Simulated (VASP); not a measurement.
**Th2TeN2: electric field gradients**

How much do local probes of Th2TeN2 depend on the functional? The cell has space group I4/mmm. The start is a cell from a database of measured crystal structures.

Method: LDA; plane waves and PAW (Th, Te, N), in VASP 6.6.1.

Most raw output is cut from this account.

## (1) The structure

The structure is tetragonal, space group I4/mmm (No. 139). Conventional cell: a = 4.094 Å, b = 4.094 Å, c = 13.014 Å, α = 90.00°, β = 90.00°, γ = 90.00°. Th has 4 N at 2.38 Å and 5 Te at 3.54 to 4.48 Å and 9 Th at 3.79 to 4.09 Å nearest. Nearest to Te lie 10 Th at 3.54 to 4.48 Å. Nearest to N lie 4 Th at 2.38 Å. Farther neighbours and most contacts between anions are not listed.

Structure file:

```xyz
5
Lattice="-2.0469 2.0469 6.5070 2.0469 -2.0469 6.5070 2.0469 2.0469 -6.5070" Properties=species:S:1:pos:R:3 pbc="T T T"
Th    0.0000    0.0000    8.5372
Th    0.0000    0.0000    4.4768
Te    0.0000    0.0000    0.0000
N     0.0000    2.0469    3.2535
N     2.0469    0.0000    3.2535
```

## (2) Local probes at LDA

Field gradients probe the charge near the nuclei, so LASPH is on and the cutoff is at least 1.4 times the default of the data sets; this run is at LDA.

The input, INCAR:

```
SYSTEM = Th2TeN2
PREC = Accurate
ENCUT = 560
EDIFF = 1E-07
NELM = 100
ISMEAR = -1
SIGMA = 0.05
LREAL = .FALSE.
ALGO = Normal
GGA = CA
NBANDS = 26
LASPH = .TRUE.
LORBIT = 11
LWAVE = .FALSE.
LCHARG = .FALSE.
KPAR = 4
LEFG = .TRUE.
ICORELEVEL = 1
```

The input, POSCAR:

```
Th2TeN2
1.0
   -2.0469500000      2.0469500000      6.5070000000
    2.0469500000     -2.0469500000      6.5070000000
    2.0469500000      2.0469500000     -6.5070000000
Th Te N
2 1 2
Direct
    0.6560000000      0.6560000000      0.0000000000
    0.3440000000      0.3440000000      0.0000000000
    0.0000000000      0.0000000000      0.0000000000
    0.7500000000      0.2500000000      0.5000000000
    0.2500000000      0.7500000000      0.5000000000
```

The input, KPOINTS:

```
Automatic mesh
0
Gamma
10 10 10
0 0 0
```

Potentials, in the order of the species: Th, Te and N (PBE family, release 64).

Started as:

```bash
$ mpirun -np 4 vasp_std
```

It took 7.4 min on 4 MPI ranks of AMD EPYC 7R43, shared host; peak memory 2.2 GiB; 29 min of CPU time.

These are scalar-relativistic Kohn-Sham levels of the ground state, with no core hole, so they are not binding energies. The atoms bear forces, and field gradients depend strongly on their positions. The PAW data sets were made with PBE, a small mismatch for LDA.

Numbers from this step:

```yaml
free_energy_toten: -47.85 eV
fermi_energy: 6.795 eV
pressure: -8.411 GPa
```

The two shallowest core shells; atoms whose shallowest level rounds to another's at 0.01 eV are left out. Core levels, by row:

```
atom  shell  level below the valence-band top (eV)
 Th1     5p                                  182.1
 Th1     5d                                  82.53
 Te3     4p                                  108.2
 Te3     4d                                  35.55
  N4     1s                                  374.9
```

Electric field gradients, by row:

```
atom  Vxx (V/Å²)  Vyy (V/Å²)  Vzz (V/Å²)  asymmetry
 Th1      -141.5      -141.5       283.1          0
 Th2      -141.5      -141.5       283.1          0
 Te3       36.66       36.66      -73.33          0
  N4          -5          -5          10          0
  N5          -5          -5          10          0
```

The largest gradient is 283.1 V/Å², at Th1.

## (3) Local probes at r2SCAN

This step: r2SCAN; plane waves and PAW (Th, Te, N) (VASP 6.6.1).

Field gradients probe the charge near the nuclei, so LASPH is on and the cutoff is at least 1.4 times the default of the data sets; this run is at r2SCAN.

Changes to INCAR since step 2:

```diff
@@ -9,5 +9,5 @@
 ALGO = Normal
-GGA = CA
+METAGGA = R2SCAN
+LASPH = .TRUE.
 NBANDS = 26
-LASPH = .TRUE.
 LORBIT = 11
@@ -17,2 +17 @@
 LEFG = .TRUE.
-ICORELEVEL = 1
```

POSCAR is that of step 2.

KPOINTS is that of step 2.

Started as:

```bash
$ mpirun -np 4 vasp_std
```

Run time: 26 min. Hardware: 4 MPI ranks.

The run was stopped at its time limit, by a STOPCAR file.

At the end rms(c) stands at 1e-02, with no steady fall over the second half of the cycles shown.

More ranks or a longer limit would be the way on.

## (4) Outcome

```yaml
lda: largest |Vzz| 283 V/Å²
```

The largest field gradient is that at Th1, Vzz = 283 V/Å² at LDA, with an asymmetry of 0.00. The dependence on the functional was not obtained, because only one level ended well. For isotopes with a quadrupole moment, the coupling follows from Vzz times that moment. Kohn-Sham core levels are too shallow against measured binding energies; only differences between inequivalent sites of one element, where there are any, carry meaning. The given cell is kept, although it stands at -8.4 GPa at LDA and ENCUT = 560 eV, which holds the mismatch of the given cell with this functional and any basis-set error. The atoms weren't relaxed and carry forces of up to 2.5 eV/Å at LDA, so the numbers belong to the given coordinates, and a relaxation would change them. So large a force or stress means that the entry has faulty coordinates, and the values can't be taken for those of the compound. Not tabulated here, as repeats of values shown or as unfit to read for their mesh, reference level or band range: gaps (local probes).

[Lines on the potential files, build, host, timing and source positions are cut from VASP's logs without a mark.]

[Logs are printed without paths, hosts, clocks, repeated set-up lines and the standing remarks that a program may print on its own settings, such as how far it seeks lower states.]

[Hosts, paths, dates, database ids (printed as entryN), source tags and the programs' standing remarks are cut or masked in the printed files.]
